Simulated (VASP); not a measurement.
# BaZnAsF: the band gap up a ladder of functionals, part 4 of 5

Aim: the band gap of BaZnAsF at many levels of theory on one cell, with the cost of each. LASPH is on for some levels and off for others; the table marks which. The start is a computed cell from the Materials Project.

VASP 6.6.1, plane waves and PAW; the level of theory is named at each step.

Still holding for the runs below: Spin-orbit coupling is off here; with elements this heavy it splits and shifts levels by tenths of an eV or more.

So far, least gap on mesh and path (eV): step 2 (bands, level LDA, k 3×3×2) 0.0423; step 3 (bands, level PBEsol, k 3×3×2) 0.122; step 4 (bands, level r2SCAN, k 3×3×2) 0.538; step 6 (bands, level SCAN, k 3×3×2) 0.457; step 7 (bands, level LAK, k 3×3×2) 0.764.

### Step 8. Starting orbitals for the hybrid

This step: PBEsol; plane waves and PAW (Ba_sv, Zn, As, F) (VASP 6.6.1).

A hybrid converges badly from random orbitals, so a cheap semilocal run writes a WAVECAR on the same mesh first.

INCAR

```
SYSTEM = BaZnAsF
PREC = Accurate
ENCUT = 520
EDIFF = 1E-05
NELM = 100
ISMEAR = 0
SIGMA = 0.02
LREAL = .FALSE.
ALGO = Normal
GGA = PS
NBANDS = 42
LORBIT = 11
LWAVE = .TRUE.
LCHARG = .FALSE.
KPAR = 2
NCORE = 4
```

POSCAR

```
BaZnAsF
1.0
    4.2992330000      0.0000000000      0.0000000000
    0.0000000000      4.2992330000      0.0000000000
    0.0000000000      0.0000000000      9.6216940000
Ba Zn As F
2 2 2 2
Direct
    0.0000000000      0.5000000000      0.8354870000
    0.5000000000      0.0000000000      0.1645130000
    0.5000000000      0.5000000000      0.5000000000
    0.0000000000      0.0000000000      0.5000000000
    0.0000000000      0.5000000000      0.3433890000
    0.5000000000      0.0000000000      0.6566110000
    0.5000000000      0.5000000000      0.0000000000
    0.0000000000      0.0000000000      0.0000000000
```

KPOINTS

```
Automatic mesh
0
Gamma
3 3 2
0 0 0
```

Potentials, in the order of the species: Ba_sv, Zn, As and F (PBE family, release 64).

Command:

```bash
$ mpirun -np 8 vasp_std
```

What it wrote:

```text
[... set-up lines as in an earlier step ...]
 entering main loop
       N       E                     dE             d eps       ncg     rms          rms(c)
DAV:   1     0.621802905303E+03    0.62180E+03   -0.30462E+04   504   0.167E+03
DAV:   2     0.466749916007E+02   -0.57513E+03   -0.55011E+03   536   0.396E+02
DAV:   3    -0.347610536367E+02   -0.81436E+02   -0.80485E+02   596   0.157E+02
DAV:   4    -0.389875020928E+02   -0.42264E+01   -0.42112E+01   672   0.312E+01
DAV:   5    -0.391135992157E+02   -0.12610E+00   -0.12603E+00   752   0.514E+00    0.102E+01
DAV:   6    -0.362245808716E+02    0.28890E+01   -0.12043E+01   638   0.375E+01    0.661E+00
DAV:   7    -0.362003131806E+02    0.24268E-01   -0.20865E+00   584   0.785E+00    0.344E+00
DAV:   8    -0.361602474721E+02    0.40066E-01   -0.14970E-01   654   0.270E+00    0.879E-01
DAV:   9    -0.361576430533E+02    0.26044E-02   -0.38944E-02   710   0.179E+00    0.167E-01
DAV:  10    -0.361585302934E+02   -0.88724E-03   -0.63501E-03   622   0.494E-01    0.916E-02
DAV:  11    -0.361588896758E+02   -0.35938E-03   -0.60347E-04   662   0.122E-01    0.343E-02
DAV:  12    -0.361589332255E+02   -0.43550E-04   -0.14145E-04   676   0.623E-02    0.900E-03
DAV:  13    -0.361589357411E+02   -0.25157E-05   -0.18880E-05   488   0.230E-02
   1 F= -.36158936E+02 E0= -.36158936E+02  d E =-.173069E-06
 writing wavefunctions
```

Wall time 3.6 s (8 MPI ranks of Intel Xeon 6975P-C (Granite Rapids), shared host); peak memory 1.3 GiB.

From OUTCAR (step 8):

```text
   k-points           NKPTS =      6   k-points in BZ     NKDIM =      6   number of bands    NBANDS=     42

   NELECT =      68.0000    total number of electrons

 E-fermi :   2.7876

 k-point     1 :       0.0000    0.0000    0.0000
  band No.  band energies     occupation
    ...
     30       0.6959      2.00000
     31       0.6959      2.00000
     32       2.1091      2.00000
     33       2.7256      1.99999
     34       2.7256      1.99999
     35       2.8473      0.00002
     36       4.1066      0.00000
     37       4.3334      0.00000
     38       4.9999      0.00000
     39       5.9164      0.00000
    ...

  Total       -3.3717947     -3.3717947     -3.5985166      0.0000000      0.0000000      0.0000000
  in kB      -30.3765331    -30.3765331    -32.4190723      0.0000000      0.0000000      0.0000000
  external PRESSURE =     -31.0573795 kB  Pullay stress =       0.0000000 kB

 POSITION                                       TOTAL-FORCE (eV/Angst)
 -----------------------------------------------------------------------------------
      0.00000      2.14962      8.03880         0.000000     -0.000000      0.116740
      2.14962      0.00000      1.58289         0.000000      0.000000     -0.116740
      2.14962      2.14962      4.81085         0.000000      0.000000      0.000000
      0.00000      0.00000      4.81085         0.000000     -0.000000      0.000000
      0.00000      2.14962      3.30398         0.000000     -0.000000      0.178033
      2.14962      0.00000      6.31771         0.000000      0.000000     -0.178033
      2.14962      2.14962      0.00000         0.000000      0.000000      0.000000
      0.00000      0.00000      0.00000         0.000000     -0.000000      0.000000
 -----------------------------------------------------------------------------------
    total drift:                                0.000000      0.000000      0.000000

  FREE ENERGIE OF THE ION-ELECTRON SYSTEM (eV)
  ---------------------------------------------------
  free  energy   TOTEN  =       -36.1589357411 eV

  energy  without entropy=      -36.1589355681  energy(sigma->0) =      -36.15893565

[... 9 parts as in an earlier step ...]

[... 7 further parts left out ...]
```

The gap is read on the k-mesh alone, so it is an upper bound where the band edges lie off the mesh.

A gap read on the k-mesh alone can miss the band edges.

This step gave:

```
SCF cycles                     : 13
bands                          : 42
free energy (TOTEN)            : -36.16 eV
Fermi energy                   : 2.788 eV
pressure                       : -3.106 GPa
gap on the k-mesh              : 0.1217 eV
least direct gap on the k-mesh : 0.1217 eV
```

Force by atom:

```csv
atom,x (eV/Å),y (eV/Å),z (eV/Å),size
Ba1,0.000,0.000,0.117,0.117
Ba2,0.000,0.000,-0.117,0.117
Zn3,0.000,0.000,0.000,0.000
Zn4,0.000,0.000,0.000,0.000
As5,0.000,0.000,0.178,0.178
As6,0.000,0.000,-0.178,0.178
F7,0.000,0.000,0.000,0.000
F8,0.000,0.000,0.000,0.000
```

### Step 9. Bands with HSE06, k 3×3×2

This step: HSE06; plane waves and PAW (Ba_sv, Zn, As, F) (VASP 6.6.1).

HSE06 mixes in a quarter of exact exchange at short range, at far higher cost; in semiconductors this cures much of the gap error, while metals seldom gain.

INCAR

```
SYSTEM = BaZnAsF
PREC = Accurate
ENCUT = 520
EDIFF = 1E-06
NELM = 100
ISMEAR = 0
SIGMA = 0.02
LREAL = .FALSE.
ALGO = Normal
LHFCALC = .TRUE.
AEXX = 0.25
GGA = PE
HFSCREEN = 0.2
LASPH = .TRUE.
NBANDS = 42
PRECFOCK = Fast
LORBIT = 11
LWAVE = .FALSE.
LCHARG = .FALSE.
KPAR = 2
```

POSCAR is that of step 8.

KPOINTS is that of step 8.

KPOINTS_OPT

```
Line mode
6
Line-mode
Reciprocal
  0.00000000   0.00000000   0.00000000 GAMMA
  0.00000000   0.50000000   0.00000000 X

  0.00000000   0.50000000   0.00000000 X
  0.50000000   0.50000000   0.00000000 M

  0.50000000   0.50000000   0.00000000 M
  0.00000000   0.00000000   0.00000000 GAMMA

  0.00000000   0.00000000   0.00000000 GAMMA
  0.00000000   0.00000000   0.50000000 Z

  0.00000000   0.00000000   0.50000000 Z
  0.00000000   0.50000000   0.50000000 R

  0.00000000   0.50000000   0.50000000 R
  0.50000000   0.50000000   0.50000000 A

  0.50000000   0.50000000   0.50000000 A
  0.00000000   0.00000000   0.50000000 Z

  0.00000000   0.50000000   0.00000000 X
  0.00000000   0.50000000   0.50000000 R

  0.50000000   0.50000000   0.00000000 M
  0.50000000   0.50000000   0.50000000 A
```

The WAVECAR or CHGCAR of an earlier step is read.

Command:

```bash
$ mpirun -np 8 vasp_std
```

What it wrote:

```text
[banner, memory and clock lines left out]
running    8 mpi-ranks, on    1 nodes
[...]
|                                                                             |
|           W    W    AA    RRRRR   N    N  II  N    N   GGGG   !!!           |
|           W    W   A  A   R    R  NN   N  II  NN   N  G    G  !!!           |
|           W    W  A    A  R    R  N N  N  II  N N  N  G       !!!           |
|           W WW W  AAAAAA  RRRRR   N  N N  II  N  N N  G  GGG   !            |
|           WW  WW  A    A  R   R   N   NN  II  N   NN  G    G                |
|           W    W  A    A  R    R  N    N  II  N    N   GGGG   !!!           |
|                                                                             |
|     For optimal performance we recommend to set                             |
|       NCORE = 2 up to number-of-cores-per-socket                            |
|     NCORE specifies how many cores store one orbital (NPAR=cpu/NCORE).      |
|     This setting can greatly improve the performance of VASP for DFT.       |
[...]
1 F= -.39816343E+02 E0= -.39816343E+02  d E =-.212759E-13
 Start KPOINTS_OPT (optional k-point list driver)
k-point batch [1-6\54]
       N       E                     dE             ncg
DAV:   1     0.122935182391E+04   -0.35484E+04      528
DAV:   2    -0.258963110016E+04   -0.38190E+04      560
DAV:   3    -0.321566518010E+04   -0.62603E+03      568
DAV:   4    -0.326074822136E+04   -0.45083E+02      672
DAV:   5    -0.326262794720E+04   -0.18797E+01      776
DAV:   6    -0.326269014179E+04   -0.62195E-01      668
DAV:   7    -0.326269158809E+04   -0.14463E-02      768
DAV:   8    -0.326269163163E+04   -0.43542E-04      640
DAV:   9    -0.326269163228E+04   -0.65337E-06      440
[...]
k-point batch [49-54\54]
       N       E                     dE             ncg
DAV:   1     0.101528924276E+04   -0.12282E+05      528
DAV:   2    -0.273893422774E+04   -0.37542E+04      576
DAV:   3    -0.330817910578E+04   -0.56924E+03      584
DAV:   4    -0.334332262024E+04   -0.35144E+02      720
DAV:   5    -0.334457139186E+04   -0.12488E+01      776
DAV:   6    -0.334461107323E+04   -0.39681E-01      704
DAV:   7    -0.334461188943E+04   -0.81620E-03      740
DAV:   8    -0.334461190904E+04   -0.19617E-04      656
DAV:   9    -0.334461190948E+04   -0.43999E-06      456
```

It took 11 min on 8 MPI ranks; peak memory 3 GiB.

Parts of OUTCAR (step 9):

```text
 POSITION                                       TOTAL-FORCE (eV/Angst)
 -----------------------------------------------------------------------------------
      0.00000      2.14962      8.03880         0.000000     -0.000000      0.135795
      2.14962      0.00000      1.58289         0.000000      0.000000     -0.135795
      2.14962      2.14962      4.81085         0.000000     -0.000000      0.000000
      0.00000      0.00000      4.81085         0.000000      0.000000      0.000000
      0.00000      2.14962      3.30398         0.000000     -0.000000      0.210265
      2.14962      0.00000      6.31771         0.000000     -0.000000     -0.210265
      2.14962      2.14962      0.00000         0.000000     -0.000000      0.000000
      0.00000      0.00000      0.00000         0.000000      0.000000      0.000000
 -----------------------------------------------------------------------------------
    total drift:                                0.000026     -0.000028      0.000019

  FREE ENERGIE OF THE ION-ELECTRON SYSTEM (eV)
  ---------------------------------------------------
  free  energy   TOTEN  =       -39.8163427520 eV

  energy  without entropy=      -39.8163427520  energy(sigma->0) =      -39.81634275

[... 1 part as in an earlier step ...]

[... 2 further parts left out ...]
[key lines of the parts left out:]
E-fermi :   2.4849
```

The k-mesh is coarse for exact exchange; levels may shift by about 0.1 eV on a finer one.

Electronic bands along the path, in eV, zero at the valence-band top; v1 is the highest filled band, c1 the lowest empty one:

```
          point     v4     v3     v2     v1    c1    c2    c3    c4
              Γ  -2.16  -0.60   0.00   0.00  1.03  2.15  2.62  3.12
0.40 of the way  -1.91  -1.10  -0.55  -0.14  1.87  3.08  3.35  3.82
              X  -1.12  -1.12  -0.91  -0.91  2.56  2.56  3.61  3.61
0.60 of the way  -2.50  -2.50  -1.77  -1.77  3.10  3.10  3.75  3.75
              M  -2.51  -2.51  -2.50  -2.50  2.94  2.94  3.67  3.67
0.60 of the way  -2.87  -1.21  -1.05  -0.67  3.29  3.66  3.71  4.05
              Γ  -2.16  -0.60   0.00   0.00  1.03  2.15  2.62  3.12
0.60 of the way  -2.16  -0.78  -0.01  -0.01  1.09  2.22  2.75  3.03
              Z  -2.16  -0.87  -0.01  -0.01  1.13  2.28  2.60  3.24
0.40 of the way  -1.90  -0.95  -0.60  -0.15  1.94  3.03  3.38  4.10
              R  -1.08  -1.08  -0.90  -0.90  2.64  2.64  3.60  3.60
0.40 of the way  -1.99  -1.99  -1.45  -1.45  3.36  3.36  3.91  3.91
              A  -2.52  -2.52  -2.48  -2.48  3.15  3.15  3.72  3.72
0.40 of the way  -3.07  -1.89  -1.60  -1.19  3.46  3.58  3.90  4.05
              Z  -2.16  -0.87  -0.01  -0.01  1.13  2.28  2.60  3.24
      jump to X  -1.12  -1.12  -0.91  -0.91  2.56  2.56  3.61  3.61
0.60 of the way  -1.10  -1.10  -0.91  -0.91  2.61  2.61  3.61  3.61
              R  -1.08  -1.08  -0.90  -0.90  2.64  2.64  3.60  3.60
      jump to M  -2.51  -2.51  -2.50  -2.50  2.94  2.94  3.67  3.67
0.40 of the way  -2.51  -2.51  -2.50  -2.50  3.00  3.00  3.69  3.69
              A  -2.52  -2.52  -2.48  -2.48  3.15  3.15  3.72  3.72
```

Of the projections kept (Ba, Zn, As, F), the largest for each band there; the rest of the weight can lie on other orbitals:

```csv
point,v4,v3,v2,v1,c1,c2,c3,c4
Γ,As 0.61,As 0.69,As 0.78,As 0.78,Zn 0.83,Ba 0.39,As 0.57,Ba 0.49
X,As 0.72,As 0.72,As 0.70,As 0.70,Zn 0.47,Zn 0.47,Ba 0.64,Ba 0.64
M,As 0.64,As 0.64,As 0.62,As 0.62,Ba 0.44,Ba 0.44,Zn 0.42,Zn 0.42
Γ,As 0.61,As 0.69,As 0.78,As 0.78,Zn 0.83,Ba 0.39,As 0.57,Ba 0.49
Z,As 0.60,As 0.73,As 0.78,As 0.78,Zn 0.87,Zn 0.42,Ba 0.71,As 0.55
R,As 0.72,As 0.72,As 0.70,As 0.70,Zn 0.51,Zn 0.51,Ba 0.67,Ba 0.67
```

The gap is 1.03 eV, direct at Γ. Against LDA that is +0.99 eV; this run took 20 times the core time, on fewer points of the path.

(Continued in part 5 of 5.)

[Lines on the potential files, build, host, timing and source positions are cut from VASP's logs without a mark.]

[Logs are printed without paths, hosts, clocks, repeated set-up lines and the standing remarks that a program may print on its own settings, such as how far it seeks lower states.]

[Hosts, paths, dates, database ids (printed as entryN), source tags and the programs' standing remarks are cut or masked in the printed files.]

[A measured line is paired with the nearest computed mode of its activity, which favours agreement.]

[In band tables of VASP the shares of atoms and orbitals are scaled to a sum of 1 inside the atoms' spheres.]
